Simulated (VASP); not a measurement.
# LuPt3 (Pm-3m) in VASP: notebook, part 2 of 2

VASP 6.6.1. The steps go on from the part before.

## (4) Single point, PBEsol

INCAR

```
PREC = Accurate
ENCUT = 600
EDIFF = 1E-6
ISMEAR = -1
SIGMA = 0.05
LREAL = F
LASPH = T
NELM = 120
ALGO = Normal
ISIF = 2
LWAVE = F
LCHARG = F
GGA = PS
NBANDS = 36
GGA_COMPAT = F
```

KPOINTS

```
regular mesh
0
Gamma
  5 5 5
```

POSCAR

```
LuPt3
1.0
    4.0270000000      0.0000000000      0.0000000000
    0.0000000000      4.0270000000      0.0000000000
    0.0000000000      0.0000000000      4.0270000000
Lu Pt
1 3
Direct
    0.0000000000      0.0000000000      0.0000000000
    0.0000000000      0.5000000000      0.5000000000
    0.5000000000      0.0000000000      0.5000000000
    0.5000000000      0.5000000000      0.0000000000
```

Potentials or basis: VASP PAW PBE potentials, release 64 (Lu, Pt).

Started as:

```
> cat potpaw_PBE.64/Lu/POTCAR potpaw_PBE.64/Pt/POTCAR > POTCAR
> mpirun -np 1 vasp_std > vasp.out
```

OUTCAR:

```text
PREC = Accurate
   ENCUT = 600
   EDIFF = 1E-6
   ISMEAR = -1
   LREAL = F
   LASPH = T
   NELM = 120
   ISIF = 2
   GGA = PS

 ion  position               nearest neighbor table
   1  0.000  0.000  0.000-   2 2.85   3 2.85   4 2.85   2 2.85   3 2.85   2 2.85   4 2.85   2 2.85
                             3 2.85   4 2.85   3 2.85   4 2.85
   2  0.000  0.500  0.500-   1 2.85   3 2.85   4 2.85   1 2.85   4 2.85   1 2.85   3 2.85   1 2.85
                             3 2.85   4 2.85   4 2.85   3 2.85
   3  0.500  0.000  0.500-   1 2.85   2 2.85   4 2.85   1 2.85   4 2.85   2 2.85   4 2.85   4 2.85
                             1 2.85   2 2.85   1 2.85   2 2.85
   4  0.500  0.500  0.000-   1 2.85   2 2.85   3 2.85   2 2.85   3 2.85   1 2.85   3 2.85   3 2.85
                             1 2.85   2 2.85   2 2.85   1 2.85

  LATTYP: Found a simple cubic cell.
 ALAT       =     4.0270000000

  Lattice vectors:

 A1 = (   4.0270000000,   0.0000000000,   0.0000000000)
 A2 = (   0.0000000000,   4.0270000000,   0.0000000000)
 A3 = (   0.0000000000,   0.0000000000,   4.0270000000)

Analysis of symmetry for initial positions (statically):
=====================================================================
[... 162 lines left out ...]
 val. band max:        8.4885133027   @ k =   0.4000   0.4000   0.4000
 cond. band min:       8.6298404783   @ k =   0.2000   0.2000   0.2000
 fundamental gap:      0.1413271756
 Fermi energy:         8.5030037650

 k-point     1 :       0.0000    0.0000    0.0000
  band No.  band energies     occupation
      1     -46.5418      2.00000
      2     -17.3126      2.00000
      3     -17.3126      2.00000
      4     -17.3126      2.00000
      5      -0.5962      2.00000
      6       2.4304      2.00000
[... 379 lines left out ...]
     35      15.1815      0.00000
     36      18.2622      0.00000

------------------------ aborting loop because EDIFF is reached ----------------------------------------

  FORCE on cell =-STRESS in cart. coord.  units (eV):
  Direction    XX          YY          ZZ          XY          YZ          ZX
  --------------------------------------------------------------------------------------
  -------------------------------------------------------------------------------------
  Total        0.1400613      0.1400613      0.1400613      0.0000000      0.0000000      0.0000000
  in kB        3.4362416      3.4362416      3.4362416      0.0000000      0.0000000      0.0000000
  external PRESSURE =       3.4362416 kB  Pullay stress =       0.0000000 kB

 VOLUME and BASIS-vectors are now :
 -----------------------------------------------------------------------------
  energy-cutoff  :      600.00
  volume of cell :       65.30
      direct lattice vectors                 reciprocal lattice vectors
     4.027000000  0.000000000  0.000000000     0.248323814  0.000000000  0.000000000
     0.000000000  4.027000000  0.000000000     0.000000000  0.248323814  0.000000000
     0.000000000  0.000000000  4.027000000     0.000000000  0.000000000  0.248323814

 POSITION                                       TOTAL-FORCE (eV/Angst)
 -----------------------------------------------------------------------------------
      0.00000      0.00000      0.00000         0.000000      0.000000      0.000000
      0.00000      2.01350      2.01350         0.000000      0.000000      0.000000
      2.01350      0.00000      2.01350         0.000000      0.000000      0.000000
      2.01350      2.01350      0.00000         0.000000      0.000000      0.000000
 -----------------------------------------------------------------------------------
    total drift:                                0.000000     -0.000000     -0.000000

  FREE ENERGIE OF THE ION-ELECTRON SYSTEM (eV)
  ---------------------------------------------------
  free  energy   TOTEN  =       -30.0231454298 eV

  energy  without entropy=      -30.0109126249  energy(sigma->0) =      -30.01702903
```

It took 26 s on 1 thread of AMD EPYC 7R43 (Zen 3), shared host; peak memory 0.16 GiB.

What came out:

```yaml
Free_energy: -30.0231 eV
Pressure: 0.3 GPa
Band_gap_on_the_k_mesh: zero (an odd number of electrons rules out a gap without spin polarisation)
```

Caveat: the PAW data sets were made with another functional, which shifts forces and pressure a little; spin-orbit coupling is left out, which moves the levels of the heavy elements.

## (5) Summary

```tsv
level	gap on the mesh (eV)	pressure (GPa)
LDA	none	-3.6
BLYP	none	21.6
PBEsol	none	0.3
```

Alike in all rows: task single point; potentials or basis VASP PAW PBE potentials, release 64 (Lu, Pt); no spin polarisation; cell as given; k mesh 5 × 5 × 5; cutoff (eV) 600; smearing fermi-dirac 0.05 eV.

The pressure there spans -3.6 GPa (LDA) to 21.6 GPa (BLYP); a positive pressure means that this level wants a larger cell, a negative one a smaller.

Caveats: the PAW data sets were made with another functional, which shifts forces and pressure a little; spin-orbit coupling is left out, which moves the levels of the heavy elements; the cell stands under tension (at least some runs); the cell stands under pressure (at least some runs).

Total energies depend on the potentials used, so only differences within one code and one set of settings carry meaning.
